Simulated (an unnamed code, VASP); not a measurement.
# BP in two plane-wave programs, part 2 of 2

One calculation is typed for both programs; each brings its own data sets. How far apart do they land? The cell is taken from a series of runs on this material, whose earlier steps may have relaxed, scaled, displaced or heated it; both programs get it as it stands.

VASP 6.6.1 and the unnamed code.

So far: The starting structure; VASP: G0W0 gap, PBEsol.

### Step 3. The unnamed code: G0W0 gap, PBEsol

Level of this step: the unnamed code beside VASP: G0W0 on Kohn-Sham DFT, plane waves, PBEsol (unnamed code).

The unnamed code runs on its default PAW (the set named soft_2) files.

The same cell, functional and mesh now go to the unnamed code, which takes its cutoff from its data sets.

input.yaml reads:

```yaml
crystal:
  lattice:
    - [0.0, 2.269, 2.269]
    - [2.269, 0.0, 2.269]
    - [2.269, 2.269, 0.0]
  atoms:
    - { symbol: B, position: [0.0, 0.0, 0.0] }
    - { symbol: P, position: [0.25, 0.25, 0.25] }
kpoints:
  mp_grid: { grid: [6, 6, 6] }
hamiltonian:
  xc: pbesol
scf:
  occupations: { method: fixed }
output:
  eigenvalues: true
gw:
  n_empty_bands: 150
  ecut_chi: 200
  qp_bands: [v2, c2]
  qp_kpoints: band_edges
  screening: { model: contour_deformation }
```

The run is started by

```sh
> dft run input.yaml --threads 8 --pin off --max-ram 16384MiB --backend cpu --events-out ev --progress --plain --runs-dir out
```

Numbers of over 12 decimals in the logs are rounded to 6 here.

What it wrote:

```text
Engine: dft, aarch64-unknown-linux-gnu
Pseudopotentials: kind: paw
Pseudopotential: B, paw, valence charge 3, recommended cutoff 420 eV (normal), B.paw
Pseudopotential: P, paw, valence charge 5, recommended cutoff 420 eV (normal), P.paw
Functional definition: PBEsol
  exchange = pbesol_x
  correlation = pbesol_c
Crystal: 2 atoms, lattice volume = 23.363 Å³
Basis set: ecut = 420 eV, 459 PW (Γ)
Bands: 8, of which v1, the nominal top of the filled ones, is band 4 counted from 1 (3 counted from 0)
Symmetry: 24 space group operations
Space group: F-43m (ITA 216), of the structure as read, at distance tolerance 2.9e-5 Å
k-points: 16 of 216 (time reversal used)
Non-local potential: B, projectors of the file, l = 0: 2, l = 1: 2, l = 2: 1
Non-local potential: P, projectors of the file, l = 0: 2, l = 1: 2, l = 2: 2
PAW form: soft (Blöchl's): semilocal exchange-correlation on the pseudo side does not see the compensation charge
PAW frozen core: B, regenerated for the run's functional, and the local potential with it (the file was generated under x = pbe(κ = 0.804, μ = 0.219515), c = pbe(β = 0.066725))
PAW frozen core: P, regenerated for the run's functional, and the local potential with it (the file was generated under x = pbe(κ = 0.804, μ = 0.219515), c = pbe(β = 0.066725))
PAW one-centre angular grid: B, 110 points (default); XC on 64 Gauss nodes
PAW one-centre angular grid: P, 110 points (default); XC on 64 Gauss nodes
Initial density: superposition of atomic densities (neutral atoms: chi_scale 0, normalization atom), corrected by the library's trained network
Initial wavefunctions: pseudopotential atomic-orbital guess
Functional: x = pbesol(κ = 0.804, μ = 0.123457), c = pbesol(β = 0.046)
SCF iter   1: F=—  HF=-893.570561 eV  |F-HF|=—  |Δ(HF+E_count)|=         —  Δρ=4.13e-3  dr2=4.93e-3  ethr=1.77e-3  ⟨swp⟩=5.1  Hψ=935  notcnv=0  defer=28
preconditioner: auto → none  [insulator: Δε(μ)=1.191 eV  Ē_g=12.747 eV  n_scr=0 (ndim 8)  ℏωp=21.7 eV  f_vac=0.000  ε∞_Penn≈3.9]
SCF iter   2: F=—  HF=-893.569471 eV  |F-HF|=—  |Δ(HF+E_count)|=   1.09e-3  Δρ=1.49e-3  dr2=5.61e-4  ethr=6.16e-5  ⟨swp⟩=2.6  Hψ=323  notcnv=0  defer=27
SCF iter   3: F=—  HF=-893.569341 eV  |F-HF|=—  |Δ(HF+E_count)|=   1.31e-4  Δρ=4.98e-4  dr2=5.07e-5  ethr=7.01e-6  ⟨swp⟩=2.9  Hψ=225  notcnv=0  defer=27
SCF iter   4: F=—  HF=-893.569342 eV  |F-HF|=—  |Δ(HF+E_count)|=   1.77e-6  Δρ=1.16e-4  dr2=1.72e-6  ethr=6.34e-7  ⟨swp⟩=2.1  Hψ=192  notcnv=0  defer=24
SCF iter   5: F=—  HF=-893.569343 eV  |F-HF|=—  |Δ(HF+E_count)|=   8.59e-7  Δρ=3.12e-5  dr2=2.95e-7  ethr=2.15e-8  ⟨swp⟩=2.2  Hψ=182  notcnv=0  defer=24
SCF iter   6: F=-893.569343 eV  HF=-893.569343 eV  |F-HF|=2.30e-8  |Δ(HF+E_count)|=   8.67e-8  Δρ=1.04e-5  dr2=3.13e-8  ethr=1.25e-9  ⟨swp⟩=6.6  Hψ=649  notcnv=0
SCF 1 converged in 6 iterations: F = -893.569343 eV  dr2 = 3.13e-8
  greatest PAW one-centre occupation: 0.771 electrons in one spin orbital (limit 2), on the P atom at site 1 (counted from 0), in its partial waves of l = 0
NSCF: frozen V_eff on 16 k-points
G₀W₀ screening: q 1/16
G₀W₀ screening: q 2/16 (q-point 6)
G₀W₀ screening: q 3/16 (q-point 7)
G₀W₀ screening: q 4/16 (q-point 8)
G₀W₀ screening: q 5/16 (q-point 11)
G₀W₀ screening: q 6/16 (q-point 14)
G₀W₀ screening: q 7/16 (q-point 15)
G₀W₀ screening: q 8/16 (q-point 9)
G₀W₀ screening: q 9/16 (q-point 12)
G₀W₀ screening: q 10/16 (q-point 16)
G₀W₀ screening: q 11/16 (q-point 2)
G₀W₀ screening: q 12/16 (q-point 3)
G₀W₀ screening: q 13/16 (q-point 5)
G₀W₀ screening: q 14/16 (q-point 10)
G₀W₀ screening: q 15/16 (q-point 4)
G₀W₀ screening: q 16/16 (q-point 13)
G₀W₀ self-energy: k 1/7
G₀W₀ self-energy: k 2/7
G₀W₀ self-energy: k 3/7
G₀W₀ self-energy: k 4/7
G₀W₀ self-energy: k 5/7
G₀W₀ self-energy: k 6/7
G₀W₀ self-energy: k 7/7
NSCF: frozen V_eff on 1 k-points
NSCF: frozen V_eff on 1 k-points
SCF converged after 6 iterations
Free energy (F): -893.569343 eV
Harris-Foulkes:  -893.569343 eV  (|F-HF|=2.30e-8)
Internal energy: -893.569343 eV  (E = F + TS)
E sigma→0 (E₀):  -893.569343 eV
Fermi energy:    9.230115 eV
--- Per-component energies (eV) ---
  E_band       = 21.739213
  E_kinetic    = 121.487703
  E_local      = -67.767963  (includes V_loc(G=0)·N_el)
  E_nonlocal   = 45.181782
  E_hartree    = 16.774130
  E_xc         = -94.195133
  E_vxc        = -100.364852  (∫ρ·V_xc dr)
  E_paw        = -629.619152  (= ΣΔE_a)
  E_vpaw       = -10.345576  (= ΣTr[D̂ρ^β])
  E_aug_tail   = 0.000000  (compensation charges beyond the density's cutoff)
  E_ewald      = -285.491518
  E_core_change = 0.060807  (= ΣΔE_core)
  E_smearing   = -0.000000  (= −TS)
  E_closure    = -0.000000  (closes the sum)
  Σ components = -893.569343   (vs F -893.569343, Δ=0.00e0)
--- Band table (eV; the first three rows and the last of 16) ---
  k-point 0: bands = ["-6.2585", "9.2301", "9.2301", "9.2301", "12.5895", "12.5895", "12.5895", "16.5698"]
  k-point 1: bands = ["-5.7594", "6.3771", "8.5609", "8.5609", "13.1958", "13.4952", "13.4952", "17.8411"]
  k-point 2: bands = ["-4.3362", "2.4646", "7.7567", "7.7567", "13.0678", "14.0266", "14.0266", "19.1872"]
  k-point 15: bands = ["-1.1788", "1.0071", "3.8776", "3.9979", "12.9643", "13.5635", "18.2800", "18.9232"]
--- G₀W₀: contour deformation, 7 samples at zero and on the imaginary axis and 1 off it, 216 q-points, 150 empty bands' worth ---
  eigenvalues of the whole cell's RPA ε∞ on this k-mesh (on a slab, of 1 + 4πα/V) = 10.0972, 10.0972, 10.0972; static W/v taken at q = 0 is 0.099037
  bands read: the sum over 154 bands ends inside a degenerate multiplet in 3 slots, whose members it reads at an even weight; the widest, k=0: bands 153 to 155 (counted from 1) at 2/3 each
  gw.qp_kpoints: band_edges: 7 of 16 stored k-points solved, in 1 pass; an edge of the gap read off the rows below is read off those points alone
    valence top: of the k-points left out ik 8 came nearest to being solved in a further pass, in band 4 (counted from 1, as in the quasiparticle table): it holds the edge there only if its correction is more favourable than any solved in that band by at least 0.838 eV; those differ by 0.122 eV
    conduction bottom: of the k-points left out ik 10 came nearest to being solved in a further pass, in band 5 (counted from 1, as in the quasiparticle table): it holds the edge there only if its correction is more favourable than any solved in that band by at least 0.581 eV; those differ by 0.168 eV
    ik  band        ε_KS         Σx   Σc(E_QP)       V_xc       Z   E_QP_lin       E_QP  E_QP is
     0     3      9.2301   -16.3715     0.9855   -14.7641  0.7883     8.6060     8.6083  root
     0     4      9.2301   -16.3715     0.9855   -14.7641  0.7883     8.6060     8.6083  root
     0     5     12.5895    -8.6569    -4.6501   -13.6352  0.7880    12.9185    12.9176  root
     0     6     12.5895    -8.6569    -4.6501   -13.6352  0.7880    12.9185    12.9176  root
     1     3      8.5609   -16.4010     1.1778   -14.5946  0.7856     7.9297     7.9324  root
     1     4      8.5609   -16.4010     1.1778   -14.5946  0.7856     7.9297     7.9324  root
     1     5     13.1958    -8.7768    -4.8590   -13.9162  0.7849    13.4768    13.4762  root
     1     6     13.4952    -8.4732    -4.9521   -13.7673  0.7817    13.8383    13.8371  root
     2     3      7.7567   -16.7814     1.5627   -14.5441  0.7807     7.0785     7.0821  root
     2     4      7.7567   -16.7814     1.5627   -14.5441  0.7807     7.0785     7.0821  root
     2     5     13.0678    -8.9325    -4.9608   -14.1373  0.7855    13.3125    13.3119  root
     2     6     14.0266    -7.5738    -5.1832   -13.1231  0.7812    14.3942    14.3927  root
     3     3      7.4678   -16.9632     1.7135   -14.5546  0.7787     6.7686     6.7728  root
     3     4      7.4678   -16.9632     1.7135   -14.5546  0.7787     6.7686     6.7728  root
     3     5     12.9516    -9.0212    -4.9652   -14.2190  0.7856    13.1847    13.1842  root
     3     6     13.8696    -7.2083    -5.1317   -12.7034  0.7849    14.2344    14.2330  root
     4     3      7.4839   -16.4084     1.5398   -14.2169  0.7802     6.8286     6.8322  root
     4     4      7.4839   -16.4084     1.5398   -14.2169  0.7802     6.8286     6.8322  root
     4     5     11.5967    -8.2068    -4.4240   -12.9039  0.7947    11.8702    11.8698  root
     4     6     15.0523    -8.3992    -5.4509   -14.2065  0.7677    15.4102    15.4087  root
     9     3      5.7179   -17.0041     2.3289   -13.9498  0.7650     4.9863     4.9926  root
     9     4      5.7179   -17.0041     2.3289   -13.9498  0.7650     4.9863     4.9926  root
     9     5     10.5112    -7.8296    -4.2262   -12.2502  0.8007    10.7059    10.7056  root
     9     6     12.3981    -6.4226    -4.7807   -11.4514  0.8006    12.6466    12.6461  root
    12     3      5.0912   -17.2272     2.6058   -13.8772  0.7584     4.3393     4.3470  root
    12     4      5.0912   -17.2272     2.6058   -13.8772  0.7584     4.3393     4.3470  root
    12     5     10.4546    -7.3000    -4.3088   -11.7696  0.8012    10.6154    10.6152  root
    12     6     10.7458    -7.2143    -4.3482   -11.7808  0.8067    10.9644    10.9640  root
```

Elapsed: 12 s, on 8 threads of Arm Neoverse V1, shared host; peak memory 0.59 GiB.

The column dr2 measures how far the density is from self-consistency, as an energy; F and HF (Harris–Foulkes) agree once it is small.

### Step 4. Differences

Known differences besides the potentials themselves: fixed occupations in the unnamed code, narrow Gaussian smearing in VASP; the cutoff is 420 eV in the unnamed code and 340 eV in VASP; the unnamed code makes its cores anew for this functional, VASP keeps those of its PBE data sets; VASP leaves aspherical gradient terms in its spheres out (LASPH is not set), the unnamed code keeps them; the unnamed code integrates over frequency by contour deformation, VASP on a grid of NOMEGA points; the unnamed code's G0W0 levels solve the quasiparticle equation, VASP's are linearised. Total energies have different zeros and are not compared.

Both answers:

| quantity | unnamed code | VASP | difference |
| --- | --- | --- | --- |
| G0W0 gap on the mesh (eV) | 2.01 | 2.01 | 0.00 |
| Kohn-Sham gap under it (eV) | 1.22 | 1.22 | +0.01 |

### Step 5. Outcome

| Property | Result |
| --- | --- |
| difference in G0W0 gap on the mesh (G0W0 gap, PBEsol) | -1.3e-4 eV |

What this shows: The difference in G0W0 gap on the mesh is -1.3e-4 eV (G0W0 gap, PBEsol). Such differences can come from data sets, numerical settings and the points named under the comparisons, not from the functional's error against experiment.

[Lines on the potential files, build, host, timing and source positions are cut from VASP's logs without a mark.]

[Logs are printed without paths, hosts, clocks, repeated set-up lines and the standing remarks that a program may print on its own settings, such as how far it seeks lower states.]

[Hosts, paths, dates, database ids (printed as entryN), source tags and the programs' standing remarks are cut or masked in the printed files.]

[VASP runs that did not converge can be left out without a line of their own.]
